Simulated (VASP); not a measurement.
# SnSeS in VASP: a series of runs

The runs below take SnSeS through single point, with PBE+D3(BJ).

All numbers are computed with VASP 6.6.1; they aren't measurements. Logs are shortened: lines on timing, memory, paths and dates and some standing lists are left out, and cuts for length are marked.

## (1) The cell of the first run

The cell holds a slab with vacuum, 6 atoms: a = 3.745 Å, b = 3.745 Å, c = 23.668 Å, α = 90.00°, β = 90.00°, γ = 120.00°.

## (2) Single point, PBE+D3(BJ) (layers slid over each other, then relaxed in part)

Input file INCAR:

```
PREC = Accurate
ENCUT = 400
EDIFF = 1E-6
ISMEAR = 0
SIGMA = 0.05
LREAL = False
LASPH = True
NELM = 120
ALGO = Normal
ISIF = 2
LWAVE = False
LCHARG = True
LDIPOL = True
IDIPOL = 3
DIPOL = 0.5 0.5 0.397
GGA = PE
IVDW = 12
LELF = True
LVHAR = True
LVACPOTAV = True
NBANDS = 35
GGA_COMPAT = False
NELMDL = -8
```

Input file KPOINTS:

```
regular mesh
0
Gamma
  9 9 1
```

Input file POSCAR:

```
SnSeS
1.0
    3.7452215582      0.0000000000      0.0000000000
   -1.8726107791      3.2434570122      0.0000000000
    0.0000000000      0.0000000000     23.6676266893
Se Sn S
2 2 2
Direct
    0.0000000000      0.0000000000      0.1901331324
    0.6666666667      0.5000000000      0.4721480112
    0.3333333333      0.6666666667      0.2586114312
    0.3333333333     -0.1666666667      0.5406136209
    0.6666666667      0.3333333333      0.3203728841
    0.0000000000      0.1666666667      0.6024388257
```

Potentials or basis: VASP PAW PBE potentials, release 64 (Se, Sn_d, S).

Started as:

```console
> cat potpaw_PBE.64/Se/POTCAR potpaw_PBE.64/Sn_d/POTCAR potpaw_PBE.64/S/POTCAR > POTCAR
> mpirun -np 1 vasp_std > vasp.out
```

OUTCAR:

```text
PREC = Accurate
   ENCUT = 400
   EDIFF = 1E-6
   ISMEAR = 0
   LREAL = False
   LASPH = True
   NELM = 120
   ISIF = 2
   GGA = PE
   IVDW = 12
   NELMDL = -8
 IVDW          = 12

 ion  position               nearest neighbor table
   1  0.000  0.000  0.190-   3 2.70   3 2.70   3 2.70
   2  0.667  0.500  0.472-   4 2.70   4 2.70   4 2.70
   3  0.333  0.667  0.259-   5 2.61   5 2.61   5 2.61   1 2.70   1 2.70   1 2.70
   4  0.333  0.833  0.541-   6 2.61   6 2.61   6 2.61   2 2.70   2 2.70   2 2.70
   5  0.667  0.333  0.320-   3 2.61   3 2.61   3 2.61
   6  0.000  0.167  0.602-   4 2.61   4 2.61   4 2.61

  LATTYP: Found a hexagonal cell.
 ALAT       =     3.7452215582
 C/A-ratio  =     6.3194196449

  Lattice vectors:

 A1 = (   3.7452215582,   0.0000000000,   0.0000000000)
 A2 = (  -1.8726107791,   3.2434570122,   0.0000000000)
 A3 = (   0.0000000000,   0.0000000000,  23.6676266893)

Analysis of symmetry for initial positions (statically):
=====================================================================
 Subroutine PRICEL returns:
 Original cell was already a primitive cell.

 Routine SETGRP: Setting up the symmetry group for a
 hexagonal supercell.

 Subroutine GETGRP returns: Found  1 space group operations
 (whereof  1 operations were pure point group operations)
 out of a pool of 24 trial point group operations.

The static configuration has the point symmetry C_1 .

Analysis of symmetry for dynamics (positions and initial velocities):
=====================================================================
 Subroutine PRICEL returns:
 Original cell was already a primitive cell.

 Routine SETGRP: Setting up the symmetry group for a
 hexagonal supercell.

 Subroutine GETGRP returns: Found  1 space group operations
 (whereof  1 operations were pure point group operations)
 out of a pool of 24 trial point group operations.

The dynamic configuration has the point symmetry C_1 .

 Subroutine INISYM returns: Found  1 space group operations
 (whereof  1 operations are pure point group operations),
 and found     1 'primitive' translations

----------------------------------------------------------------------------------------

                                     Primitive cell

  volume of cell :     287.5017

  direct lattice vectors                    reciprocal lattice vectors
     3.745221558  0.000000000  0.000000000     0.267006901  0.154156506  0.000000000
    -1.872610779  3.243457012  0.000000000     0.000000000  0.308313012  0.000000000
     0.000000000  0.000000000 23.667626689     0.000000000  0.000000000  0.042251807

  length of vectors
     3.745221558  3.745221558 23.667626689     0.308313012  0.308313012  0.042251807

  position of ions in fractional coordinates (direct lattice)
     0.000000000  0.000000000  0.190133132
     0.666666667  0.500000000  0.472148011
     0.333333333  0.666666667  0.258611431
     0.333333333  0.833333333  0.540613621
     0.666666667  0.333333333  0.320372884
     0.000000000  0.166666667  0.602438826

  ion indices of the primitive-cell ions
   primitive index   ion index
                 1           1
                 2           2
                 3           3
                 4           4
                 5           5
                 6           6

----------------------------------------------------------------------------------------

 KPOINTS: regular mesh

Automatic generation of k-mesh.
 Grid dimensions read from file:
 generate k-points for:    9    9    1

 Generating k-lattice:

  Cartesian coordinates                     Fractional coordinates (reciprocal lattice)
     0.029667433  0.017128501  0.000000000     0.111111111  0.000000000  0.000000000
     0.000000000  0.034257001  0.000000000     0.000000000  0.111111111  0.000000000
     0.000000000  0.000000000  0.042251807     0.000000000  0.000000000  1.000000000

  Length of vectors
     0.034257001  0.034257001  0.042251807

  Shift w.r.t. Gamma in fractional coordinates (k-lattice)
     0.000000000  0.000000000  0.000000000

 Subroutine IBZKPT returns following result:
 ===========================================

 Found     41 irreducible k-points:

 Following reciprocal coordinates:
            Coordinates               Weight
  0.000000  0.000000  0.000000      1.000000
  0.111111 -0.000000  0.000000      2.000000
  0.000000  0.111111  0.000000      2.000000
 -0.111111  0.111111  0.000000      2.000000
  0.222222 -0.000000  0.000000      2.000000
  0.000000  0.222222  0.000000      2.000000
[... 16 lines left out ...]
  0.333333  0.111111  0.000000      2.000000
 -0.111111  0.444444  0.000000      2.000000
 [... further k-points ...]
   k-points           NKPTS =     41   k-points in BZ     NKDIM =     41   number of bands    NBANDS=     35
   number of dos      NEDOS =    301   number of ions     NIONS =      6
   total plane-waves  NPLWV =  92160
   dimension x,y,z NGX =    24 NGY =   24 NGZ =  160
   dimension x,y,z NGXF=    48 NGYF=   48 NGZF=  320
   ions per type =               2   2   2
   NGX,Y,Z   is equivalent  to a cutoff of  10.65, 10.65, 11.24 a.u.
   NGXF,Y,Z  is equivalent  to a cutoff of  21.31, 21.31, 22.48 a.u.
 SYSTEM =  unknown system
   PREC   = accura    normal or accurate (medium, high low for compatibility)
   ISTART =      0    job   : 0-new  1-cont  2-samecut
   ICHARG =      2    charge: 1-file 2-atom 10-const
   ISPIN  =      1    spin polarized calculation?
   LNONCOLLINEAR =      F non collinear calculations
   LSORBIT =      F    spin-orbit coupling
   LASPH  =      T    aspherical Exc in radial PAW
   ENCUT  =  400.0 eV  29.40 Ry    5.42 a.u.   6.11  6.11 38.60*2*pi/ulx,y,z
   NELM   =    120;   NELMIN=  2; NELMDL= -8     # of ELM steps
   EDIFF  = 0.1E-05   stopping-criterion for ELM
   LREAL  =      F    real-space projection
[... 7 lines left out ...]
   TEBEG  =    0.0;   TEEND  =   0.0 temperature during run
   PSTRESS=    0.0 pullay stress
   NELECT =      52.0000    total number of electrons
   NUPDOWN=      -1.0000    fix difference up-down
   EMIN   =  10.00;   EMAX   =-10.00  energy-range for DOS
   EFERMI =   0.00;   METHOD = LEGACY
   ISMEAR =     0;   SIGMA  =   0.05  broadening in eV -4-tet -1-fermi 0-gaus
   EFERMI_NEDOS =   21; number of points for ismear=-14 and -15
   IALGO  =     38    algorithm
   IMIX   =      4    mixing-type and parameters
     AMIX     =   0.40;   BMIX     =  1.00
     AMIX_MAG =   1.60;   BMIX_MAG =  1.00
  volume/ion in A,a.u.               =      47.92       323.36
  Fermi-wavevector in a.u.,A,eV,Ry     =   0.925826  1.749557 11.662274  0.857153
  Thomas-Fermi vector in A             =   2.051722
   LORBIT       =      0    0 simple, 1 ext, 2 COOP (PROOUT), +10 PAW based schemes
   GGA     = PE    functional components
   LHFCALC =     F    Hartree Fock is set to
   AEXX    =    0.0000 exact exchange contribution
   IVDW    =    12    specifies the selected vdW correction
   LEPSILON=     F    determine dielectric tensor
   LRPA    =     F    only Hartree local field effects (RPA)
 non-spin polarized calculation
 Gauss-broadening in eV      SIGMA  =   0.05
  energy-cutoff  :      400.00
  volume of cell :      287.50
 maximum number of plane-waves:      5264
   NGX = 13   NGY = 13   NGZ = 77

 dipolmoment           0.000000      0.000000     -0.000027 electrons x Angstroem

 number of electron      52.0000008 magnetization

 dipolmoment           0.000000      0.000000      0.042286 electrons x Angstroem

 Free energy of the ion-electron system (eV)
  ---------------------------------------------------
  ext. energy  EPLUGINS =         0.00000000
  ---------------------------------------------------
  free energy    TOTEN  =       -24.94970003 eV

  energy without entropy =      -24.94970003  energy(sigma->0) =      -24.94970003

 E-fermi :  -0.3294     XC(G=0):  -5.3604

 val. band max:       -0.6239486006   @ k =   0.0000   0.0000   0.0000
 cond. band min:       0.0177898191   @ k =   0.4444  -0.0000   0.0000
 fundamental gap:      0.6417384197
 Fermi energy:        -0.3294020556

 k-point     1 :       0.0000    0.0000    0.0000
  band No.  band energies     occupation
      1     -22.1173      2.00000
      2     -22.1169      2.00000
      3     -22.0795      2.00000
      4     -22.0621      2.00000
      5     -22.0620      2.00000
      6     -21.8006      2.00000
[... 27 lines left out ...]
     34       4.2160      0.00000
     35       4.7083      0.00000

 k-point     2 :       0.1111   -0.0000    0.0000
  band No.  band energies     occupation
      1     -22.1228      2.00000
      2     -22.1114      2.00000
      3     -22.0754      2.00000
      4     -22.0658      2.00000
      5     -22.0618      2.00000
      6     -21.8060      2.00000
[... 27 lines left out ...]
     34       4.4965      0.00000
     35       4.9470      0.00000

 k-point     3 :       0.0000    0.1111    0.0000
  band No.  band energies     occupation
      1     -22.1226      2.00000
      2     -22.1117      2.00000
      3     -22.0755      2.00000
      4     -22.0658      2.00000
      5     -22.0618      2.00000
      6     -21.8062      2.00000
[... 27 lines left out ...]
     34       4.4972      0.00000
     35       4.9472      0.00000
[... 723 lines left out ...]
 k-point    23 :       0.3333    0.1111    0.0000
  band No.  band energies     occupation
      1     -22.1629      2.00000
      2     -22.0970      2.00000
      3     -22.0847      2.00000
      4     -22.0502      2.00000
      5     -22.0378      2.00000
      6     -21.8462      2.00000
[... 27 lines left out ...]
     34       5.3070      0.00000
     35       5.4906      0.00000

 k-point    24 :      -0.1111    0.4444    0.0000
  band No.  band energies     occupation
      1     -22.1627      2.00000
      2     -22.0972      2.00000
      3     -22.0849      2.00000
      4     -22.0497      2.00000
      5     -22.0380      2.00000
      6     -21.8463      2.00000
[... 27 lines left out ...]
     34       5.3344      0.00000
     35       5.4700      0.00000

 [... further k-points ...]

------------------------ aborting loop because EDIFF is reached ----------------------------------------

 Edisp (eV)   -1.63983

 E8    (eV) :    -0.7178

  FORCE on cell =-STRESS in cart. coord.  units (eV):
  Direction    XX          YY          ZZ          XY          YZ          ZX
  --------------------------------------------------------------------------------------
  -------------------------------------------------------------------------------------
  Total      -0.18821    -0.16599    -0.03129    -0.00300     0.07970    -0.04522
  in kB      -1.04885    -0.92504    -0.17438    -0.01674     0.44417    -0.25199
  external pressure =       -0.72 kB  Pullay stress =        0.00 kB

 VOLUME and BASIS-vectors are now :
 -----------------------------------------------------------------------------
  energy-cutoff  :      400.00
  volume of cell :      287.50
      direct lattice vectors                 reciprocal lattice vectors
     3.745221558  0.000000000  0.000000000     0.267006901  0.154156506  0.000000000
    -1.872610779  3.243457012  0.000000000     0.000000000  0.308313012  0.000000000
     0.000000000  0.000000000 23.667626689     0.000000000  0.000000000  0.042251807

 POSITION                                       TOTAL-FORCE (eV/Angst)
 -----------------------------------------------------------------------------------
      0.00000      0.00000      4.50000         0.001219      0.000510     -0.011131
      1.56051      1.62173     11.17462        -0.022145      0.034361     -0.011347
     -0.00000      2.16230      6.12072        -0.002782      0.006701      0.008940
     -0.31210      2.70288     12.79504         0.005875     -0.007822      0.012462
      1.87261      1.08115      7.58247         0.017303     -0.035019      0.000481
     -0.31210      0.54058     14.25830         0.000530      0.001268      0.000596
 -----------------------------------------------------------------------------------
    total drift:                               -0.000079      0.000124     -0.003159

  FREE ENERGIE OF THE ION-ELECTRON SYSTEM (eV)
  ---------------------------------------------------
  free  energy   TOTEN  =       -26.5895278424 eV

  energy  without entropy=      -26.5895278424  energy(sigma->0) =      -26.58952784

 vacuum level on the upper side and lower side of the slab         5.686         5.057
```

Wall time 13 min (1 thread of Oxide Virtual Turin-like, shared host); peak memory 0.43 GiB.

Results:

| Item | Value |
| --- | --- |
| Free energy | -26.5895 eV |
| Largest force | 0.042 eV/Å |
| Band gap on the k mesh | 0.64 eV (least direct gap 1.07 eV) |
| Dispersion energy per atom | -0.273 eV |

Forces in eV/Å, atoms in the order of the input:
```
Se   0.001  0.001 -0.011
Se  -0.022  0.034 -0.011
Sn  -0.003  0.007  0.009
Sn   0.006 -0.008  0.012
S    0.017 -0.035  0.000
S    0.001  0.001  0.001
```

Levels at points of the mesh, in eV from the valence-band top:
| k point | band 23 | band 24 | band 25 | band 26 | band 27 | band 28 | band 29 | band 30 |
| --- | --- | --- | --- | --- | --- | --- | --- | --- |
| (0.00, 0.00, 0.00) | -0.30 | -0.30 | 0.00 | 0.00 | 1.36 | 1.93 | 3.01 | 3.34 |

Caveat: the cell differs from its parent crystal (layers slid over each other, then relaxed in part); semilocal functionals underestimate gaps, and a narrow one can read as zero; spin-orbit coupling is left out, which moves the levels of the heavy elements.

## (3) Single point, PBE+D3(BJ) (layers slid over each other, then relaxed in part)

Input file INCAR:

```
SYSTEM = SnSeS
  PREC = Accurate
  ENCUT = 400
  EDIFF = 1E-6
  ISMEAR = 0
  SIGMA = 0.05
  LREAL = .False.
  LASPH = .True.
  NELM = 120
  ALGO = Normal
  ISIF = 2
  LWAVE = .False.
  LCHARG = .False.
  LDIPOL = .True.
  IDIPOL = 3
  DIPOL = 0.5 0.5 0.385
  GGA = PE
  IVDW = 12
  NBANDS = 35
  GGA_COMPAT = .False.
  NELMDL = -8
```

Input file KPOINTS:

```
regular mesh
0
Gamma
  9 9 1
  0 0 0
```

Input file POSCAR:

```
SnSeS
1.0
    3.7452215582      0.0000000000      0.0000000000
   -1.8726107791      3.2434570122      0.0000000000
    0.0000000000      0.0000000000     23.6676266893
Se Sn S
2 2 2
Direct
    0.0000000000      0.0000000000      0.1901331324
    0.8333333333      1.0000000000      0.4477228772
    0.3333333333      0.6666666667      0.2586048729
    0.5000000000      0.3333333333      0.5161609146
    0.6666666667      0.3333333333      0.3204466939
    0.1666666667      0.6666666667      0.5779393523
```

Potentials or basis: VASP PAW PBE potentials, release 64 (Se, Sn_d, S).

Started as:

```console
> cat potpaw_PBE.64/Se/POTCAR potpaw_PBE.64/Sn_d/POTCAR potpaw_PBE.64/S/POTCAR > POTCAR
> mpirun -np 1 vasp_std > vasp.out
```

Wall time 8.5 min (1 thread of Oxide Virtual Turin-like, shared host); peak memory 0.43 GiB.

It converged, with:

| Item | Value |
| --- | --- |
| Free energy | -26.6569 eV |
| Largest force | 0.113 eV/Å |
| Band gap on the k mesh | 0.71 eV (least direct gap 1.11 eV) |
| Dispersion energy per atom | -0.288 eV |

Forces in eV/Å, atoms in the order of the input:
```
Se   0.013  0.002 -0.010
Se   0.064 -0.053 -0.012
Sn   0.022 -0.006  0.009
Sn  -0.006  0.011  0.015
S   -0.104  0.045 -0.002
S    0.011  0.001  0.000
```

Levels at points of the mesh, in eV from the valence-band top:
```csv
k point,band 24,band 25,band 26,band 27,band 28,band 29
"(0.00, 0.00, 0.00)",-0.18,-0.01,0.00,1.41,2.14,3.11
```

Caveat: the cell differs from its parent crystal (layers slid over each other, then relaxed in part); semilocal functionals underestimate gaps, and a narrow one can read as zero; spin-orbit coupling is left out, which moves the levels of the heavy elements.
